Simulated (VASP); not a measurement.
# Hf7Pt8 (a cell with a defect) in VASP: further runs, part 3 of 3

VASP 6.6.1. Earlier steps stand in the parts before.

## Step 5: Single point, PBE

Input file INCAR:

```
PREC = Accurate
ENCUT = 520
EDIFF = 1E-6
ISMEAR = 1
SIGMA = 0.15
LREAL = Auto
LASPH = True
NELM = 100
ALGO = Fast
ISIF = 2
LWAVE = False
LCHARG = True
GGA = PE
LELF = True
LVHAR = True
NBANDS = 88
```

Input file KPOINTS:

```
Automatic mesh
0
Gamma
  2 2 2
```

Input file POSCAR:

```
Hf7Pt8
1.0
    6.4468980000      0.0000000000      0.0000000000
    0.0000000000      6.4468980000      0.0000000000
    0.0000000000      0.0000000000      6.4468980000
Hf Pt
7 8
Direct
    0.0000794180     -0.0002168485      0.0035046312
   -0.0000839163      0.0000749198      0.4943692300
    0.0000352107      0.5000035676      0.6485036680
    0.5000510323      0.0000299369      0.0420785314
    0.5000161318     -0.0000128744      0.4677109829
    0.4998500054      0.5000355210      0.0035029250
    0.5001104407      0.4998495400      0.4943718669
    0.2206954414      0.2792786546      0.2501568972
    0.2775604640      0.2224001372      0.7540213914
    0.2207550050      0.7206915636      0.2505567794
    0.2776046713      0.7775696157      0.7539548477
    0.7793514028      0.2793338750      0.2499755696
    0.7224967729      0.2224240247      0.7541667326
    0.7793180534      0.7206977681      0.2501835767
    0.7224145628      0.7775122237      0.7540072761
```

On the command line:

```bash
$ cat potpaw_PBE.64/Hf_pv/POTCAR potpaw_PBE.64/Pt/POTCAR > POTCAR
$ mpirun -np 1 vasp_std > vasp.out
```

It took 4.9 min on 1 thread of Intel Xeon Platinum 8488C (Sapphire Rapids), shared host; peak memory 0.38 GiB.

It converged, with:

```yaml
Free_energy: -132.0939 eV
Pressure: 10.9 GPa
Largest_force: 1.347 eV/Å
Band_gap_on_the_k_mesh: none (metal or under the smearing width)
```

Forces in eV/Å, atoms in the order of the input:
```
Hf   0.000  0.001  0.043
Hf   0.000 -0.001  0.033
Hf   0.000  0.000 -1.347
Hf  -0.001 -0.002  0.098
Hf   0.000 -0.001  0.159
Hf   0.001  0.001  0.043
Hf  -0.001  0.001  0.033
Pt   0.061 -0.061  0.099
Pt  -0.077  0.077  0.134
Pt   0.060  0.061  0.102
Pt  -0.077 -0.076  0.134
Pt  -0.061 -0.061  0.098
Pt   0.078  0.078  0.135
Pt  -0.061  0.060  0.100
Pt   0.077 -0.077  0.135
```

Stress tensor (GPa, compression positive):
```
11.92  0.00 -0.01
 0.00 11.92 -0.01
-0.01 -0.01  8.94
```

Levels at points of the mesh, in eV from the Fermi level:
```
           k point  band 73  band 74  band 75  band 76  band 77  band 78
(0.00, 0.00, 0.00)    -0.78    -0.78    -0.50    -0.17    -0.15    -0.01
(0.50, 0.00, 0.00)    -1.00    -0.99    -0.56    -0.47    -0.03     0.09
(0.00, 0.50, 0.00)    -1.00    -0.99    -0.56    -0.47    -0.03     0.09
(0.00, 0.00, 0.50)    -1.06    -0.65    -0.65    -0.41    -0.41    -0.06
(0.50, 0.50, 0.00)    -0.71     0.05     0.23     0.34     0.34     0.41
(0.00, 0.50, 0.50)    -0.99    -0.12     0.07     0.44     0.50     0.50
(0.50, 0.00, 0.50)    -0.99    -0.12     0.07     0.44     0.50     0.50
(0.50, 0.50, 0.50)     0.46     0.46     0.55     0.57     0.81     0.81
```

Caveat: the k mesh is coarse (spacing up to 0.49 Å⁻¹), so the values aren't converged.

## Step 6: Single point, PBE

Input file INCAR:

```
SYSTEM = Hf7Pt8
PREC = Accurate ; ENCUT = 520
EDIFF = 1E-6 ; ISMEAR = 1
SIGMA = 0.15 ; LREAL = Auto
LASPH = .TRUE. ; NELM = 60
ALGO = Fast ; ISIF = 2
LWAVE = .FALSE. ; LCHARG = .TRUE.
GGA = PE ; LELF = .TRUE.
LVHAR = .TRUE. ; NBANDS = 88
```

Input file KPOINTS:

```
Automatic mesh
0
G
  2 2 2
  0 0 0
```

Input file POSCAR:

```
Hf7Pt8
1.0
    6.4468980000      0.0000000000      0.0000000000
    0.0000000000      6.4468980000      0.0000000000
    0.0000000000      0.0000000000      6.4468980000
Hf Pt
7 8
Direct
    0.0001715554     -0.0000922924      0.0042231163
    0.0000038778      0.0001938917      0.4961942938
    0.0000947743      0.5000814345      0.7501767517
    0.5001259520      0.0001208333      0.0384364698
    0.5000649925      0.0000505670      0.4620705958
    0.4999505188      0.5001481333      0.0042206345
    0.5002104888      0.4999610665      0.4961978614
    0.2199955700      0.2800947060      0.2501800091
    0.2821539910      0.2179894889      0.7502392624
    0.2200841397      0.7199952597      0.2506163429
    0.2821369285      0.7821449944      0.7501905568
    0.7801235571      0.2801646621      0.2499702958
    0.7180355576      0.2179508657      0.7503473764
    0.7801620252      0.7200523415      0.2502080846
    0.7179673077      0.7820889985      0.7502301107
```

Potentials or basis: VASP PAW PBE potentials, release 64 (Hf_pv, Pt).

On the command line:

```bash
$ cat potpaw_PBE.64/Hf_pv/POTCAR potpaw_PBE.64/Pt/POTCAR > POTCAR
$ mpirun -np 1 vasp_std > vasp.out
```

OUTCAR:

```text
SYSTEM = Hf7Pt8
   PREC = Accurate
   ENCUT = 520
   EDIFF = 1E-6
   ISMEAR = 1
   LREAL = Auto
   LASPH = .TRUE.
   NELM = 60
   ISIF = 2
   GGA = PE

 ion  position               nearest neighbor table
   1  0.000  1.000  0.004-  14 2.79   8 2.79  12 2.79  10 2.79  11 2.82   9 2.82  13 2.82  15 2.82
                             2 3.17   4 3.23   4 3.23   2 3.28   3 3.61   3 3.62
   2  0.000  0.000  0.496-  10 2.79   8 2.79  14 2.79  12 2.79  13 2.82   9 2.82  15 2.82  11 2.82
                             1 3.17   5 3.23   5 3.23   1 3.28   3 3.61   3 3.62
   3  0.000  0.500  0.750-  11 2.57  15 2.57   9 2.57  13 2.57   1 3.61   7 3.61   6 3.61   2 3.61
                             2 3.62   7 3.62   6 3.62   1 3.62
   4  0.500  0.000  0.038-  13 2.72   9 2.72  15 2.72  11 2.72   5 2.73  12 2.89   8 2.90  14 2.90
                            10 2.90   1 3.23   6 3.23   6 3.23   1 3.23   5 3.72
   5  0.500  0.000  0.462-  11 2.72   9 2.72  15 2.72  13 2.72   4 2.73  10 2.89  14 2.90   8 2.90
                            12 2.90   7 3.23   2 3.23   2 3.23   7 3.23   4 3.72
[... 947 lines left out ...]
  Direction    XX          YY          ZZ          XY          YZ          ZX
  --------------------------------------------------------------------------------------
  -------------------------------------------------------------------------------------
  Total       24.7299989     24.7333769     12.5566410     -0.0004239     -0.0110889     -0.0092976
  in kB      147.8707520    147.8909505     75.0812791     -0.0025349     -0.0663050     -0.0555940
  external PRESSURE =     123.6143272 kB  Pullay stress =       0.0000000 kB

 VOLUME and BASIS-vectors are now :
 -----------------------------------------------------------------------------
  energy-cutoff  :      520.00
  volume of cell :      267.95
      direct lattice vectors                 reciprocal lattice vectors
     6.446898000  0.000000000  0.000000000     0.155113358  0.000000000  0.000000000
     0.000000000  6.446898000  0.000000000     0.000000000  0.155113358  0.000000000
     0.000000000  0.000000000  6.446898000     0.000000000  0.000000000  0.155113358

 POSITION                                       TOTAL-FORCE (eV/Angst)
 -----------------------------------------------------------------------------------
      0.00111      6.44630      0.02723        -0.000388      0.000753      0.021659
      0.00002      0.00125      3.19891        -0.000080     -0.001254     -0.019311
      0.00061      3.22397      4.83631        -0.002023     -0.002501     -0.002638
      3.22426      0.00078      0.24780        -0.000656     -0.001898      0.022265
      3.22387      0.00033      2.97892        -0.000552     -0.001435     -0.022025
      3.22313      3.22440      0.02721         0.000859      0.000622      0.021787
      3.22481      3.22320      3.19894        -0.000795      0.000872     -0.019409
      1.41829      1.80574      1.61289         0.010386     -0.009752     -0.000726
      1.81902      1.40536      4.83672        -0.019764      0.023427      0.000249
      1.41886      4.64174      1.61570         0.010697      0.010253      0.000358
      1.81891      5.04241      4.83640        -0.020825     -0.019824     -0.000195
      5.02938      1.80619      1.61153        -0.010562     -0.010511     -0.000818
      4.62910      1.40511      4.83741         0.021274      0.021376     -0.001269
      5.02962      4.64210      1.61307        -0.010160      0.010042     -0.000324
      4.62866      5.04205      4.83666         0.022590     -0.020170      0.000399
 -----------------------------------------------------------------------------------
    total drift:                               -0.001846     -0.002833      0.002441

  FREE ENERGIE OF THE ION-ELECTRON SYSTEM (eV)
  ---------------------------------------------------
  free  energy   TOTEN  =      -131.5778464193 eV

  energy  without entropy=     -131.5701529735  energy(sigma->0) =     -131.57528194
```

It took 4.7 min on 1 thread of Intel Xeon Platinum 8488C (Sapphire Rapids), shared host; peak memory 0.39 GiB.

Results:

- Free energy: -131.5778 eV
- Pressure: 12.4 GPa
- Largest force: 0.031 eV/Å
- Band gap on the k mesh: none (metal or under the smearing width)

Forces on the atoms (eV/Å):
```
Hf   0.000  0.001  0.022
Hf   0.000 -0.001 -0.019
Hf  -0.002 -0.003 -0.003
Hf  -0.001 -0.002  0.022
Hf  -0.001 -0.001 -0.022
Hf   0.001  0.001  0.022
Hf  -0.001  0.001 -0.019
Pt   0.010 -0.010 -0.001
Pt  -0.020  0.023  0.000
Pt   0.011  0.010  0.000
Pt  -0.021 -0.020  0.000
Pt  -0.011 -0.011 -0.001
Pt   0.021  0.021 -0.001
Pt  -0.010  0.010  0.000
Pt   0.023 -0.020  0.000
```

Caveat: the k mesh is coarse (spacing up to 0.49 Å⁻¹), so the values aren't converged.

## Step 7: Summary

| cell | gap on the mesh (eV) | pressure (GPa) | largest force (eV/Å) |
| --- | --- | --- | --- |
| P2, 17.86 Å³/atom | none | 9.7 | - |
| P1, 17.86 Å³/atom | none | 9.9 | 0.47 |
| Cm, 17.86 Å³/atom | none | 12.4 | 0.03 |

Alike in all rows: task single point; level PBE; potentials or basis VASP PAW PBE potentials, release 64 (Hf_pv, Pt); no spin polarisation; k mesh 2 × 2 × 2; cutoff (eV) 520; smearing methfessel-paxton 0.15 eV; the mesh is coarse, so values aren't converged.

Caveats: all runs use coarse meshes.

Total energies depend on the potentials used, so only differences within one code and one set of settings carry meaning.
